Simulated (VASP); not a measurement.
# NbRu (Cmmm) in VASP: a series of runs

NbRu is run at these levels: PBEsol; tasks: single point.

Everything below comes from runs of VASP 6.6.1. Logs are shortened: lines on timing, memory, paths and dates and some standing lists are left out, and cuts for length are marked.

## Step 1: The cell of the first run

The structure is orthorhombic, space group Cmmm (No. 65). Conventional cell: a = 4.418 Å, b = 4.587 Å, c = 3.184 Å, α = 90.00°, β = 90.00°, γ = 90.00°. Within 3.6 Å of Nb (site symmetry mmm) lie 8 Ru at 2.72 to 2.79 Å and 6 Nb at 3.18 Å. Within 3.6 Å of Ru (site symmetry mmm) lie 8 Nb at 2.72 to 2.79 Å and 6 Ru at 3.18 Å.

## Step 2: Single point, PBEsol (strain +0.0375 x Voigt [0, 0, 0, 1, 0, 0])

File INCAR:

```
ALGO     = Fast           # electronic algorithm
EDIFF    = 1E-6           # SCF threshold, eV
ENCUT    = 520            # plane-wave cutoff, eV
GGA      = PS             # functional
ISIF     = 2              # what is computed and relaxed
ISMEAR   = 0              # smearing method
LASPH    = True           # aspherical terms in the spheres
LCHARG   = False          # write CHGCAR
LREAL    = False          # projectors in reciprocal space
LWAVE    = False          # write WAVECAR
NBANDS   = 20             # bands
NELM     = 60             # most SCF steps
PREC     = Accurate       # precision mode
SIGMA    = 0.15           # smearing width, eV
```

File KPOINTS:

```
k-points
0
Gamma
  16 16 16
```

File POSCAR:

```
NbRu
1.0
    3.1840000000      0.0000000000      0.0000000000
    0.0000000000      3.1840000000      0.0597000000
    0.0000000000      0.0597000000      3.1840000000
Nb Ru
1 1
Direct
    0.0000000000      0.0000000000      0.0000000000
    0.5000000000      0.5000000000      0.5000000000
```

Potentials or basis: VASP PAW PBE potentials, release 64 (Nb_sv, Ru_pv).

On the command line:

```sh
cat potpaw_PBE.64/Nb_sv/POTCAR potpaw_PBE.64/Ru_pv/POTCAR > POTCAR
mpirun -np 1 vasp_std > vasp.out
```

OUTCAR:

```text
EDIFF = 1E-6
   ENCUT = 520
   GGA = PS
   ISIF = 2
   ISMEAR = 0
   LASPH = True
   LREAL = False
   NELM = 60
   PREC = Accurate

 ion  position               nearest neighbor table
   1  0.000  0.000  0.000-   2 2.72   2 2.72   2 2.72   2 2.72   2 2.79   2 2.79   2 2.79   2 2.79

   2  0.500  0.500  0.500-   1 2.72   1 2.72   1 2.72   1 2.72   1 2.79   1 2.79   1 2.79   1 2.79

  LATTYP: Found a base centered orthorhombic cell.
 ALAT       =     4.4184274329
 B/A-ratio  =     1.0382165605
 C/A-ratio  =     0.7206183757

  Lattice vectors:

 A1 = (   0.0000000000,  -0.0597000000,  -3.1840000000)
 A2 = (   0.0000000000,   3.1840000000,   0.0597000000)
 A3 = (   3.1840000000,   0.0000000000,   0.0000000000)

Analysis of symmetry for initial positions (statically):
=====================================================================
 Subroutine PRICEL returns:
 Original cell was already a primitive cell.

 Routine SETGRP: Setting up the symmetry group for a
 base centered orthorhombic supercell.

 Subroutine GETGRP returns: Found  8 space group operations
 (whereof  8 operations were pure point group operations)
 out of a pool of  8 trial point group operations.

The static configuration has the point symmetry D_2h.

Analysis of symmetry for dynamics (positions and initial velocities):
=====================================================================
 Subroutine PRICEL returns:
 Original cell was already a primitive cell.

 Routine SETGRP: Setting up the symmetry group for a
 base centered orthorhombic supercell.

 Subroutine GETGRP returns: Found  8 space group operations
 (whereof  8 operations were pure point group operations)
 out of a pool of  8 trial point group operations.

The dynamic configuration has the point symmetry D_2h.

 Subroutine INISYM returns: Found  8 space group operations
 (whereof  8 operations are pure point group operations),
 and found     1 'primitive' translations

----------------------------------------------------------------------------------------

                                     Primitive cell

  volume of cell :      32.2676

  direct lattice vectors                    reciprocal lattice vectors
     3.184000000  0.000000000  0.000000000     0.314070352  0.000000000  0.000000000
     0.000000000  3.184000000  0.059700000     0.000000000  0.314180806 -0.005890890
     0.000000000  0.059700000  3.184000000     0.000000000 -0.005890890  0.314180806

  length of vectors
     3.184000000  3.184559638  3.184559638     0.314070352  0.314236028  0.314236028

  position of ions in fractional coordinates (direct lattice)
     0.000000000  0.000000000  0.000000000
     0.500000000  0.500000000  0.500000000

  ion indices of the primitive-cell ions
   primitive index   ion index
                 1           1
                 2           2

----------------------------------------------------------------------------------------

 KPOINTS: k-points

Automatic generation of k-mesh.
 Grid dimensions read from file:
 generate k-points for:   16   16   16

 Generating k-lattice:

  Cartesian coordinates                     Fractional coordinates (reciprocal lattice)
     0.019629397  0.000000000  0.000000000     0.062500000  0.000000000  0.000000000
     0.000000000  0.019636300 -0.000368181     0.000000000  0.062500000  0.000000000
     0.000000000 -0.000368181  0.019636300     0.000000000  0.000000000  0.062500000

  Length of vectors
     0.019629397  0.019639752  0.019639752

  Shift w.r.t. Gamma in fractional coordinates (k-lattice)
     0.000000000  0.000000000  0.000000000

 Subroutine IBZKPT returns following result:
 ===========================================

 Found    657 irreducible k-points:

 Following reciprocal coordinates:
            Coordinates               Weight
  0.000000  0.000000  0.000000      1.000000
  0.062500  0.000000  0.000000      2.000000
  0.125000  0.000000  0.000000      2.000000
  0.187500  0.000000  0.000000      2.000000
  0.250000  0.000000  0.000000      2.000000
  0.312500  0.000000  0.000000      2.000000
[... 16 lines left out ...]
  0.250000  0.125000  0.000000      8.000000
  0.312500  0.125000  0.000000      8.000000
 [... further k-points ...]
   k-points           NKPTS =    657   k-points in BZ     NKDIM =    657   number of bands    NBANDS=     20
   number of dos      NEDOS =    301   number of ions     NIONS =      2
   total plane-waves  NPLWV =  13824
   dimension x,y,z NGX =    24 NGY =   24 NGZ =   24
   dimension x,y,z NGXF=    48 NGYF=   48 NGZF=   48
   ions per type =               1   1
   NGX,Y,Z   is equivalent  to a cutoff of  12.53, 12.53, 12.53 a.u.
   NGXF,Y,Z  is equivalent  to a cutoff of  25.06, 25.06, 25.06 a.u.
 SYSTEM =  unknown system
   PREC   = accura    normal or accurate (medium, high low for compatibility)
   ISTART =      0    job   : 0-new  1-cont  2-samecut
   ICHARG =      2    charge: 1-file 2-atom 10-const
   ISPIN  =      1    spin polarized calculation?
   LNONCOLLINEAR =      F non collinear calculations
   LSORBIT =      F    spin-orbit coupling
   LASPH  =      T    aspherical Exc in radial PAW
   ENCUT  =  520.0 eV  38.22 Ry    6.18 a.u.   5.92  5.92  5.92*2*pi/ulx,y,z
   NELM   =     60;   NELMIN=  2; NELMDL= -5     # of ELM steps
   EDIFF  = 0.1E-05   stopping-criterion for ELM
   LREAL  =      F    real-space projection
   EDIFFG = 0.1E-04   stopping-criterion for IOM
   NSW    =      0    number of steps for IOM
   IBRION =     -1    ionic relax: 0-MD 1-quasi-New 2-CG
   NFREE  =      0    steps in history (QN), initial steepest desc. (CG)
   ISIF   =      2    stress and relaxation
   ISYM   =      2    0-nonsym 1-usesym 2-fastsym
   POTIM  = 0.5000    time-step for ionic-motion
   TEBEG  =    0.0;   TEEND  =   0.0 temperature during run
   PSTRESS=    0.0 pullay stress
   NELECT =      27.0000    total number of electrons
   NUPDOWN=      -1.0000    fix difference up-down
   EMIN   =  10.00;   EMAX   =-10.00  energy-range for DOS
   EFERMI =   0.00;   METHOD = LEGACY
   ISMEAR =     0;   SIGMA  =   0.15  broadening in eV -4-tet -1-fermi 0-gaus
   EFERMI_NEDOS =   21; number of points for ismear=-14 and -15
   IALGO  =     68    algorithm
   IMIX   =      4    mixing-type and parameters
     AMIX     =   0.40;   BMIX     =  1.00
     AMIX_MAG =   1.60;   BMIX_MAG =  1.00
  volume/ion in A,a.u.               =      16.13       108.88
  Fermi-wavevector in a.u.,A,eV,Ry     =   1.542673  2.915230 32.379696  2.379841
  Thomas-Fermi vector in A             =   2.648444
   LORBIT       =      0    0 simple, 1 ext, 2 COOP (PROOUT), +10 PAW based schemes
   GGA     = PS    functional components
   LHFCALC =     F    Hartree Fock is set to
   AEXX    =    0.0000 exact exchange contribution
   IVDW    =     0    specifies the selected vdW correction
   LEPSILON=     F    determine dielectric tensor
   LRPA    =     F    only Hartree local field effects (RPA)
 non-spin polarized calculation
 RMM-DIIS sequential band-by-band and
 Gauss-broadening in eV      SIGMA  =   0.15
  energy-cutoff  :      520.00
  volume of cell :       32.27
 maximum number of plane-waves:       898
 NGX is ok and might be reduce to    24
   NGX = 11   NGY = 11   NGZ = 11

 number of electron      26.9999999 magnetization

 Free energy of the ion-electron system (eV)
  ---------------------------------------------------
  ext. energy  EPLUGINS =         0.00000000
  ---------------------------------------------------
  free energy    TOTEN  =       -21.38780698 eV

  energy without entropy =      -21.34820599  energy(sigma->0) =      -21.36800649

 E-fermi :  12.1862     XC(G=0): -13.2335

 val. band max:       12.1860672208   @ k =   0.3750   0.1250   0.0000
 cond. band min:      12.1867742042   @ k =   0.1250   0.3750   0.0000
 fundamental gap:      0.0007069834
 Fermi energy:        12.1861986099

 k-point     1 :       0.0000    0.0000    0.0000
  band No.  band energies     occupation
      1     -43.3216      2.00000
      2     -30.8529      2.00000
      3     -30.8232      2.00000
      4     -30.7935      2.00000
      5     -19.2196      2.00000
      6     -19.2052      2.00000
[... 12 lines left out ...]
     19      20.3008      0.00000
     20      20.4708      0.00000

 k-point     2 :       0.0625    0.0000    0.0000
  band No.  band energies     occupation
      1     -43.3206      2.00000
      2     -30.8523      2.00000
      3     -30.8264      2.00000
      4     -30.7930      2.00000
      5     -19.2206      2.00000
      6     -19.2197      2.00000
[... 12 lines left out ...]
     19      20.2110      0.00000
     20      20.6867      0.00000

 k-point     3 :       0.1250    0.0000    0.0000
  band No.  band energies     occupation
      1     -43.3178      2.00000
      2     -30.8505      2.00000
      3     -30.8357      2.00000
      4     -30.7916      2.00000
      5     -19.2642      2.00000
      6     -19.2199      2.00000
[... 12 lines left out ...]
     19      19.5345      0.00000
     20      21.3975      0.00000

 k-point     4 :       0.1875    0.0000    0.0000
  band No.  band energies     occupation
      1     -43.3137      2.00000
      2     -30.8495      2.00000
      3     -30.8479      2.00000
      4     -30.7895      2.00000
      5     -19.3289      2.00000
      6     -19.2202      2.00000
[... 12 lines left out ...]
     19      18.6494      0.00000
     20      22.4890      0.00000

 k-point     5 :       0.2500    0.0000    0.0000
  band No.  band energies     occupation
      1     -43.3088      2.00000
      2     -30.8658      2.00000
      3     -30.8447      2.00000
      4     -30.7870      2.00000
      5     -19.4045      2.00000
      6     -19.2206      2.00000
[... 12 lines left out ...]
     19      17.7432      0.00000
     20      23.7243      0.00000
[... 353 lines left out ...]
      6     -19.2531      2.00000
[... 12 lines left out ...]
     19      20.1323      0.00000
     20      21.0437      0.00000

 k-point    22 :       0.1875    0.1250    0.0000
  band No.  band energies     occupation
      1     -43.3096      2.00000
      2     -30.8565      2.00000
      3     -30.8466      2.00000
      4     -30.7948      2.00000
      5     -19.3270      2.00000
      6     -19.2610      2.00000
[... 12 lines left out ...]
     19      19.4250      0.00000
     20      21.7779      0.00000

 k-point    23 :       0.2500    0.1250    0.0000
  band No.  band energies     occupation
      1     -43.3045      2.00000
      2     -30.8671      2.00000
      3     -30.8506      2.00000
      4     -30.7926      2.00000
      5     -19.3987      2.00000
      6     -19.2594      2.00000
[... 12 lines left out ...]
     19      18.4412      0.00000
     20      22.8186      0.00000

 k-point    24 :       0.3125    0.1250    0.0000
  band No.  band energies     occupation
      1     -43.2994      2.00000
      2     -30.8833      2.00000
      3     -30.8490      2.00000
      4     -30.7904      2.00000
      5     -19.4702      2.00000
      6     -19.2572      2.00000
[... 12 lines left out ...]
     19      17.5207      0.00000
     20      23.8655      0.00000

 [... further k-points ...]
[... 5 lines left out ...]
  --------------------------------------------------------------------------------------
  -------------------------------------------------------------------------------------
  Total       -1.9772317     -1.9533414     -1.9533414      0.0000000     -0.4566452      0.0000000
  in kB      -98.1751743    -96.9889524    -96.9889524      0.0000000    -22.6737314      0.0000000
  external PRESSURE =     -97.3843597 kB  Pullay stress =       0.0000000 kB

 VOLUME and BASIS-vectors are now :
 -----------------------------------------------------------------------------
  energy-cutoff  :      520.00
  volume of cell :       32.27
      direct lattice vectors                 reciprocal lattice vectors
     3.184000000  0.000000000  0.000000000     0.314070352  0.000000000  0.000000000
     0.000000000  3.184000000  0.059700000     0.000000000  0.314180806 -0.005890890
     0.000000000  0.059700000  3.184000000     0.000000000 -0.005890890  0.314180806

 POSITION                                       TOTAL-FORCE (eV/Angst)
 -----------------------------------------------------------------------------------
      0.00000      0.00000      0.00000         0.000000      0.000000      0.000000
      1.59200      1.62185      1.62185         0.000000     -0.000000      0.000000
 -----------------------------------------------------------------------------------
    total drift:                                0.000000      0.000000     -0.000000

  FREE ENERGIE OF THE ION-ELECTRON SYSTEM (eV)
  ---------------------------------------------------
  free  energy   TOTEN  =       -21.3878069789 eV

  energy  without entropy=      -21.3482059937  energy(sigma->0) =      -21.36800649
```

It took 7.2 min on 1 thread of Intel Xeon Platinum 8375C at 2.90GHz (Ice Lake), shared host; peak memory 0.49 GiB.

Results:

- Free energy: -21.3878 eV
- Pressure: -9.7 GPa

Stress tensor (GPa, compression positive):
```
-9.82  0.00  0.00
 0.00 -9.70 -2.27
 0.00 -2.27 -9.70
```

Levels at points of the mesh, in eV from the Fermi level:
| k point | band 11 | band 12 | band 13 | band 14 | band 15 | band 16 |
| --- | --- | --- | --- | --- | --- | --- |
| (0.00, 0.00, 0.00) | -2.49 | -2.27 | -2.01 | 0.84 | 0.86 | 3.14 |
| (0.50, 0.00, 0.00) | -2.30 | -2.17 | -2.16 | -1.26 | -0.27 | -0.20 |
| (0.00, 0.50, 0.00) | -2.31 | -2.17 | -2.16 | -1.26 | -0.24 | -0.22 |
| (0.50, 0.50, 0.00) | -3.89 | -0.25 | 0.10 | 1.03 | 1.03 | 1.35 |
| (0.00, 0.50, 0.50) | -3.79 | -0.27 | 0.08 | 0.74 | 1.33 | 1.37 |
| (0.50, 0.50, 0.50) | -2.96 | -2.85 | -2.74 | -0.18 | -0.18 | 3.33 |

Caveat: the cell differs from its parent crystal (strain +0.0375 x Voigt [0, 0, 0, 1, 0, 0]); the PAW data sets were made with another functional, which shifts forces and pressure a little.

## Step 3: Single point, PBEsol (strain +0.0225 x Voigt [0, 0, 0, 1, 0, 0])

File INCAR:

```
  ALGO = Fast
  EDIFF = 1E-7
  ENCUT = 520
  GGA = PS
  ISIF = 2
  ISMEAR = 0
  LASPH = True
  LCHARG = False
  LREAL = False
  LWAVE = False
  NBANDS = 20
  NELM = 60
  PREC = Accurate
  SIGMA = 0.15
```

KPOINTS is that of step 2.

File POSCAR:

```
NbRu
1.0
    3.1840000000      0.0000000000      0.0000000000
    0.0000000000      3.1840000000      0.0358200000
    0.0000000000      0.0358200000      3.1840000000
Nb Ru
1 1
Direct
    0.0000000000      0.0000000000      0.0000000000
    0.5000000000      0.5000000000      0.5000000000
```

Potentials or basis: VASP PAW PBE potentials, release 64 (Nb_sv, Ru_pv).

On the command line:

```sh
cat potpaw_PBE.64/Nb_sv/POTCAR potpaw_PBE.64/Ru_pv/POTCAR > POTCAR
mpirun -np 1 vasp_std > vasp.out
```

It took 8.3 min on 1 thread of Intel Xeon Platinum 8375C at 2.90GHz (Ice Lake), shared host; peak memory 0.5 GiB.

Results (log left out):

```
Free energy : -21.3929 eV
Pressure    : -9.9 GPa
```

Stress tensor (GPa, compression positive):
```
-9.92  0.00  0.00
 0.00 -9.88 -1.37
 0.00 -1.37 -9.88
```

Levels at points of the mesh, in eV from the Fermi level:
| k point | band 11 | band 12 | band 13 | band 14 | band 15 | band 16 |
| --- | --- | --- | --- | --- | --- | --- |
| (0.00, 0.00, 0.00) | -2.40 | -2.26 | -2.11 | 0.83 | 0.84 | 3.24 |
| (0.50, 0.00, 0.00) | -2.30 | -2.17 | -2.16 | -1.26 | -0.26 | -0.22 |
| (0.00, 0.50, 0.00) | -2.30 | -2.17 | -2.16 | -1.26 | -0.24 | -0.23 |
| (0.50, 0.50, 0.00) | -3.89 | -0.25 | 0.09 | 1.03 | 1.03 | 1.34 |
| (0.00, 0.50, 0.50) | -3.83 | -0.26 | 0.09 | 0.85 | 1.20 | 1.35 |
| (0.50, 0.50, 0.50) | -2.92 | -2.85 | -2.78 | -0.18 | -0.18 | 3.34 |

Caveat: the cell differs from its parent crystal (strain +0.0225 x Voigt [0, 0, 0, 1, 0, 0]); the PAW data sets were made with another functional, which shifts forces and pressure a little.

## Step 4: Single point, PBEsol (strain +0.0075 x Voigt [0, 0, 0, 1, 0, 0])

File INCAR:

```
ALGO     = Fast           # electronic algorithm
EDIFF    = 1E-6           # SCF threshold, eV
ENCUT    = 520            # plane-wave cutoff, eV
GGA      = PS             # functional
ISIF     = 2              # what is computed and relaxed
ISMEAR   = 0              # smearing method
LASPH    = True           # aspherical terms in the spheres
LCHARG   = True           # write CHGCAR
LELF     = True           # ELF
LREAL    = False          # projectors in reciprocal space
LVHAR    = True         
LWAVE    = False          # write WAVECAR
NBANDS   = 20             # bands
NELM     = 80             # most SCF steps
PREC     = Accurate       # precision mode
SIGMA    = 0.15           # smearing width, eV
```

KPOINTS is that of step 3.

File POSCAR:

```
NbRu
1.0
    3.1840000000      0.0000000000      0.0000000000
    0.0000000000      3.1840000000      0.0119400000
    0.0000000000      0.0119400000      3.1840000000
Nb Ru
1 1
Direct
    0.0000000000      0.0000000000      0.0000000000
    0.5000000000      0.5000000000      0.5000000000
```

On the command line:

```sh
cat potpaw_PBE.64/Nb_sv/POTCAR potpaw_PBE.64/Ru_pv/POTCAR > POTCAR
mpirun -np 1 vasp_std > vasp.out
```

It took 6.6 min on 1 thread of Intel Xeon Platinum 8375C at 2.90GHz (Ice Lake), shared host; peak memory 0.5 GiB.

The run converged. Its results:

* Free energy: -21.3954 eV
* Pressure: -10.0 GPa

Stress tensor (GPa, compression positive):
```
-9.97  0.00  0.00
 0.00 -9.96 -0.46
 0.00 -0.46 -9.96
```

Levels at points of the mesh, in eV from the Fermi level:
```csv
k point,band 10,band 11,band 12,band 13,band 14,band 15,band 16,band 17
"(0.00, 0.00, 0.00)",-5.63,-2.30,-2.25,-2.20,0.83,0.83,3.33,3.38
"(0.50, 0.00, 0.00)",-3.70,-2.30,-2.17,-2.17,-1.26,-0.25,-0.23,0.98
"(0.00, 0.50, 0.00)",-3.70,-2.30,-2.17,-2.17,-1.26,-0.24,-0.24,0.98
"(0.50, 0.50, 0.00)",-3.89,-3.89,-0.25,0.09,1.02,1.02,1.34,3.20
"(0.00, 0.50, 0.50)",-3.91,-3.87,-0.25,0.09,0.97,1.08,1.34,3.20
"(0.50, 0.50, 0.50)",-3.39,-2.87,-2.85,-2.83,-0.18,-0.18,3.34,3.34
```

Caveat: the cell differs from its parent crystal (strain +0.0075 x Voigt [0, 0, 0, 1, 0, 0]); the PAW data sets were made with another functional, which shifts forces and pressure a little.

## Step 5: Summary

```csv
cell,further INCAR settings,gap on the mesh (eV),pressure (GPa)
"a = 3.184 Å, angles 87.9, 90.0, 90.0°, 2 atoms",ALGO = Fast; EDIFF = 1e-06; NBANDS = 20,none,-9.7
"a = 3.184 Å, angles 88.7, 90.0, 90.0°, 2 atoms",ALGO = Fast; EDIFF = 1e-07; NBANDS = 20,none,-9.9
"a = 3.184 Å, angles 89.6, 90.0, 90.0°, 2 atoms",ALGO = Fast; EDIFF = 1e-06; NBANDS = 20,none,-10.0
```

Alike in all rows: task single point; level PBEsol; potentials or basis VASP PAW PBE potentials, release 64 (Nb_sv, Ru_pv); no spin polarisation; k mesh 16 × 16 × 16; cutoff (eV) 520; smearing gaussian 0.15 eV.

Caveats: the PAW data sets were made with another functional, which shifts forces and pressure a little.

Absolute energies hang on the potentials; compare differences alone.
